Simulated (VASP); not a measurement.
# Adsorption of SiH3Cl on the (1 1 1) face of CuI, part 4 of 7

Does SiH3Cl stick to the (1 1 1) face of CuI, and does it stay whole? The molecule starts over a bridge site, upright. The start is a cell from a database of measured crystal structures.

VASP 6.6.1, plane waves and PAW; the level of theory is named at each step.

So far. Step 4 (The free molecule): The run ended after 5 ionic steps, 0.037 eV below its first step, once the forces on the free atoms met EDIFFG = -0.03. Step 4 (The free molecule): Energy at zero smearing: -19.45585 eV.

The database entry behind the starting cell differs from later determinations by our own check (about 0.15 % long (mineral sample)), so it need not match the best structure at ambient conditions.

## (5) Relaxing the adsorbed molecule

This step: LDA, no spin polarisation; plane waves and PAW (Cu, I, Si, Cl, H) (VASP 6.6.1).

System of this step: Cu8SiH3I8Cl. The cell holds 21 atoms: 8 Cu, 8 I, 1 Si, 1 Cl and 3 H. Its edges and angles: a = 8.574 Å, b = 8.574 Å, c = 24.960 Å, α = 90.0°, β = 90.0°, γ = 120.0°. It derives from CuI. SiH3Cl (upright) over a bridge site of the (1 1 1) slab of CuI, cut from the database cell. Vacuum lies along c.

The molecule is set on the slab as cut, not on the relaxed one, and relaxes with the free layers. ISYM = 0 lifts the symmetry, but a start on a mirror plane can still stay on it.

Contents of INCAR:

```
SYSTEM = Cu8SiH3I8Cl
PREC = Normal
ENCUT = 300
EDIFF = 1E-05
NELM = 120
ISMEAR = 0
SIGMA = 0.05
LREAL = Auto
ALGO = Fast
GGA = CA
NBANDS = 100
LORBIT = 11
LWAVE = .FALSE.
LCHARG = .FALSE.
NCORE = 4
IBRION = 2
NSW = 60
ISIF = 2
EDIFFG = -0.03
POTIM = 0.4
MAXMIX = 40
IDIPOL = 3
LDIPOL = .TRUE.
DIPOL = 0.5 0.5 0.46
ISYM = 0
```

Contents of POSCAR:

```
Cu8SiH3I8Cl
1.0
    8.5743768287      0.0000000000      0.0000000000
   -4.2871884143      7.4256281552      0.0000000000
    0.0000000000      0.0000000000     24.9595933526
Cu I Si Cl H
8 8 1 1 3
Selective dynamics
Direct
    0.5000000000      0.0000000000      0.3076973200  F F F
    0.5000000000      0.5000000000      0.3076973200  F F F
    0.0000000000      0.0000000000      0.3076973200  F F F
    0.0000000000      0.5000000000      0.3076973200  F F F
    0.6666666700      0.8333333300      0.4479429800  T T T
    0.6666666700      0.3333333300      0.4479429800  T T T
    0.1666666700      0.8333333300      0.4479429800  T T T
    0.1666666700      0.3333333300      0.4479429800  T T T
    0.1666666700      0.8333333300      0.3427587400  F F F
    0.1666666700      0.3333333300      0.3427587400  F F F
    0.6666666700      0.8333333300      0.3427587400  F F F
    0.6666666700      0.3333333300      0.3427587400  F F F
    0.3333333300      0.6666666700      0.4830044000  T T T
    0.3333333300      0.1666666700      0.4830044000  T T T
    0.8333333300      0.6666666700      0.4830044000  T T T
    0.8333333300      0.1666666700      0.4830044000  T T T
    0.2500000000      0.2500000000      0.6726629400  T T T
    0.2500000000      0.2500000000      0.5887753500  T T T
    0.2020493000      0.0697518700      0.6923026800  T T T
    0.1177097500      0.2979514600      0.6923026800  T T T
    0.4302528000      0.3822970700      0.6923026800  T T T
```

Contents of KPOINTS:

```
Automatic mesh
0
Gamma
2 2 1
0 0 0
```

Potentials, in the order of the species: Cu, I, Si, Cl and H (LDA family, release 64).

The run is started by

```
$ mpirun -np 4 vasp_std
```

The log of the run:

```text
[banner, memory and clock lines left out]
running    4 mpi-ranks, on    1 nodes
[...]
LDA part: xc-table for (Slater(with rela. corr.)+CA(PZ))
 , standard interpolation
 POSCAR, INCAR and KPOINTS ok, starting setup
[...]
entering main loop
       N       E                     dE             d eps       ncg     rms          rms(c)
DAV:   1     0.108694302481E+04    0.10869E+04   -0.39184E+04   800   0.814E+02
DAV:   2     0.957919980776E+02   -0.99115E+03   -0.92890E+03   888   0.263E+02
DAV:   3    -0.640931850635E+02   -0.15989E+03   -0.15672E+03  1248   0.116E+02
DAV:   4    -0.742905683794E+02   -0.10197E+02   -0.10120E+02  1272   0.369E+01
[...]
RMM:  22    -0.706468600025E+02   -0.18766E-04   -0.32926E-06   484   0.931E-03    0.297E-03
RMM:  23    -0.706468832527E+02   -0.23250E-04   -0.36419E-06   483   0.833E-03    0.157E-03
RMM:  24    -0.706468905974E+02   -0.73447E-05   -0.16452E-06   444   0.581E-03
   1 F= -.70646891E+02 E0= -.70646891E+02  d E =-.706469E+02
[... from here on, the cycles between the ionic steps are left out ...]
   2 F= -.70848922E+02 E0= -.70848922E+02  d E =-.202031E+00
   6 F= -.71162024E+02 E0= -.71162024E+02  d E =-.298209E+00
  11 F= -.71223932E+02 E0= -.71223932E+02  d E =-.122839E-01
  16 F= -.71236198E+02 E0= -.71236198E+02  d E =-.487559E-02
  21 F= -.71239705E+02 E0= -.71239705E+02  d E =-.290761E-02
  26 F= -.71244822E+02 E0= -.71244822E+02  d E =-.486144E-02
  31 F= -.71247809E+02 E0= -.71247809E+02  d E =-.402470E-03
  36 F= -.71248619E+02 E0= -.71248619E+02  d E =-.121257E-02
  41 F= -.71250445E+02 E0= -.71250445E+02  d E =-.790399E-03
  46 F= -.71252431E+02 E0= -.71252431E+02  d E =-.492656E-03
  51 F= -.71255280E+02 E0= -.71255280E+02  d E =-.183090E-02
  56 F= -.71259133E+02 E0= -.71259133E+02  d E =-.385310E-02
  59 F= -.71261065E+02 E0= -.71261065E+02  d E =-.193182E-02
  60 F= -.71261832E+02 E0= -.71261832E+02  d E =-.269919E-02
[...]
```

Run time: 16 min. Hardware: 4 MPI ranks of AMD EPYC 7R43, shared host; peak memory 0.82 GiB.

Parts of OUTCAR (step 5):

```text
 dipolmoment           0.000000      0.000000      0.295441 electrons x Angstroem

 k-point     1 :       0.0000    0.0000    0.0000
  band No.  band energies     occupation
    ...
     75      -2.6709      2.00000
     76      -2.5580      2.00000
     77      -2.5554      2.00000
     78      -1.7035      2.00000
     79      -1.6941      2.00000
     80      -0.8872      0.00000
     81      -0.2099      0.00000
     82      -0.2042      0.00000
     83      -0.1757      0.00000
     84       0.3195      0.00000
    ...

  Total      -13.9966174    -14.1306429     -6.5850207     -0.1287141      0.1045826     -0.1819494
  in kB      -14.1110849    -14.2462065     -6.6388745     -0.1297667      0.1054379     -0.1834375
  external PRESSURE =     -11.6653886 kB  Pullay stress =       0.0000000 kB

 POSITION                                       TOTAL-FORCE (eV/Angst)
 -----------------------------------------------------------------------------------
      4.28719      0.00000      7.68000        -0.004139      0.001127      1.080445
      2.14359      3.71281      7.68000         0.000659     -0.004897      1.084379
      0.00000      0.00000      7.68000         0.004538      0.000618      1.084294
     -2.14359      3.71281      7.68000        -0.000786      0.000595      1.071022
      2.17026      6.17110     11.23166        -0.030018      0.021416     -0.020483
      4.33104      2.46317     11.23310        -0.030465      0.018601     -0.031394
     -2.11354      6.15663     11.23503        -0.019327      0.006900     -0.042444
      0.01648      2.46546     11.23823        -0.045717      0.027006     -0.040657
     -2.14359      6.18802      8.55512         0.013517     -0.038466     -1.061698
      0.00000      2.47521      8.55512        -0.017558      0.009451     -1.045682
      2.14359      6.18802      8.55512         0.007097     -0.004701     -1.013670
      4.28719      2.47521      8.55512         0.038648      0.006439     -1.058641
      0.02388      4.93759     11.85464         0.034413     -0.025521     -0.021920
      2.16457      1.22204     11.74061         0.060907     -0.000630      0.014009
[...]
-----------------------------------------------------------------------------------
    total drift:                               -0.046051      0.039909     -0.053381

  FREE ENERGIE OF THE ION-ELECTRON SYSTEM (eV)
  ---------------------------------------------------
  free  energy   TOTEN  =       -71.2618320008 eV

  energy  without entropy=      -71.2618320008  energy(sigma->0) =      -71.26183200

 vacuum level on the upper side and lower side of the slab         2.921         2.088

[... 3 parts as in an earlier step ...]

[... 11 further parts left out ...]
[key lines of the parts left out:]
E-fermi :  -1.4312
```

CONTCAR:

```
Cu8SiH3I8Cl
   1.00000000000000
     8.5743768287000002    0.0000000000000000    0.0000000000000000
    -4.2871884143000001    7.4256281552000001    0.0000000000000000
     0.0000000000000000    0.0000000000000000   24.9595933525999989
  Cu              I               Si              Cl              H
     8     8     1     1     3
Selective dynamics
Direct
     0.5000000000000000    0.0000000000000000    0.3076973200000026   F   F   F
     0.5000000000000000    0.5000000000000000    0.3076973200000026   F   F   F
     0.0000000000000000    0.0000000000000000    0.3076973200000026   F   F   F
     0.0000000000000000    0.5000000000000000    0.3076973200000026   F   F   F
     0.6686367965624437    0.8310546287396386    0.4499935648477831   T   T   T
     0.6709704333491309    0.3317117016515979    0.4500512804819397   T   T   T
     0.1680576193540098    0.8291059166337682    0.4501289221080628   T   T   T
     0.1679328433066296    0.3320208137181006    0.4502567655485358   T   T   T
     0.1666666699999979    0.8333333300000021    0.3427587400000007   F   F   F
     0.1666666699999979    0.3333333300000021    0.3427587400000007   F   F   F
     0.6666666699999979    0.8333333300000021    0.3427587400000007   F   F   F
     0.6666666699999979    0.3333333300000021    0.3427587400000007   F   F   F
     0.3352544639837104    0.6649385035349784    0.4749532942000712   T   T   T
     0.3347320076585443    0.1645703611146530    0.4703846549313025   T   T   T
     0.8353648041609110    0.6650796620969462    0.4743796513269705   T   T   T
     0.8351282643019995    0.1646120315456742    0.4749786708539435   T   T   T
     0.2423434991650667    0.2576871258443275    0.6800241519816836   T   T   T
     0.2242058029945567    0.2774379533448741    0.5987016965623884   T   T   T
     0.1976477563859427    0.0701961069349821    0.6927835827297321   T   T   T
     0.1124071318616538    0.3013858150671984    0.7059337141303665   T   T   T
     0.4304669100174289    0.3883895474232238    0.6964600889184152   T   T   T
```

Step by step (22 of 60):

```csv
step,energy less that of the first step (eV),largest force (eV/Å)
1,0.0000,1.6840
4,-0.3607,1.2744
7,-0.5381,0.2890
9,-0.5759,0.2397
12,-0.5814,0.1173
15,-0.5861,0.0889
18,-0.5899,0.2373
21,-0.5928,0.1502
23,-0.5931,0.2078
26,-0.5979,0.0994
29,-0.6004,0.1073
32,-0.6016,0.0483
35,-0.6017,0.0505
38,-0.6023,0.0476
40,-0.6031,0.0524
43,-0.6045,0.0517
46,-0.6055,0.1061
49,-0.6066,0.1541
52,-0.6089,0.1713
54,-0.6118,0.1338
57,-0.6137,0.1402
60,-0.6149,0.1777
```

The atoms that moved most (Å):

```csv
atom,dx,dy,dz,length
Cl18,-0.339,0.204,0.248,0.467
H20,-0.060,0.026,0.340,0.346
I14,0.021,-0.016,-0.315,0.316
I15,0.024,-0.012,-0.215,0.217
Si17,-0.099,0.057,0.184,0.216
I13,0.024,-0.013,-0.201,0.203
I16,0.024,-0.015,-0.200,0.202
H21,-0.024,0.045,0.104,0.116
```

The relaxed structure:

```
Cu I Si Cl H
1.0
     8.57438    0.00000    0.00000
    -4.28719    7.42563    0.00000
     0.00000    0.00000   24.95959
Cu I Si Cl H
8 8 1 1 3
Direct
  0.50000 0.00000 0.30770
  0.50000 0.50000 0.30770
  0.00000 0.00000 0.30770
  0.00000 0.50000 0.30770
  0.66864 0.83105 0.44999
  0.67097 0.33171 0.45005
  0.16806 0.82911 0.45013
  0.16793 0.33202 0.45026
  0.16667 0.83333 0.34276
  0.16667 0.33333 0.34276
  0.66667 0.83333 0.34276
  0.66667 0.33333 0.34276
  0.33525 0.66494 0.47495
  0.33473 0.16457 0.47038
  0.83536 0.66508 0.47438
  0.83513 0.16461 0.47498
  0.24234 0.25769 0.68002
  0.22421 0.27744 0.59870
  0.19765 0.07020 0.69278
  0.11241 0.30139 0.70593
  0.43047 0.38839 0.69646
```

The run used up its steps with a largest force of 0.18 eV/Å at its last finished step, so it is continued.

(Part 4 of 7 ends here.)

[Lines on the potential files, build, host, timing and source positions are cut from VASP's logs without a mark.]

[Logs are printed without paths, hosts, clocks, repeated set-up lines and the standing remarks that a program may print on its own settings, such as how far it seeks lower states.]

[Hosts, paths, dates, database ids (printed as entryN), source tags and the programs' standing remarks are cut or masked in the printed files.]

[Runs that stopped without an error message from VASP are left out.]

[In band tables of VASP the shares of atoms and orbitals are scaled to a sum of 1 inside the atoms' spheres.]
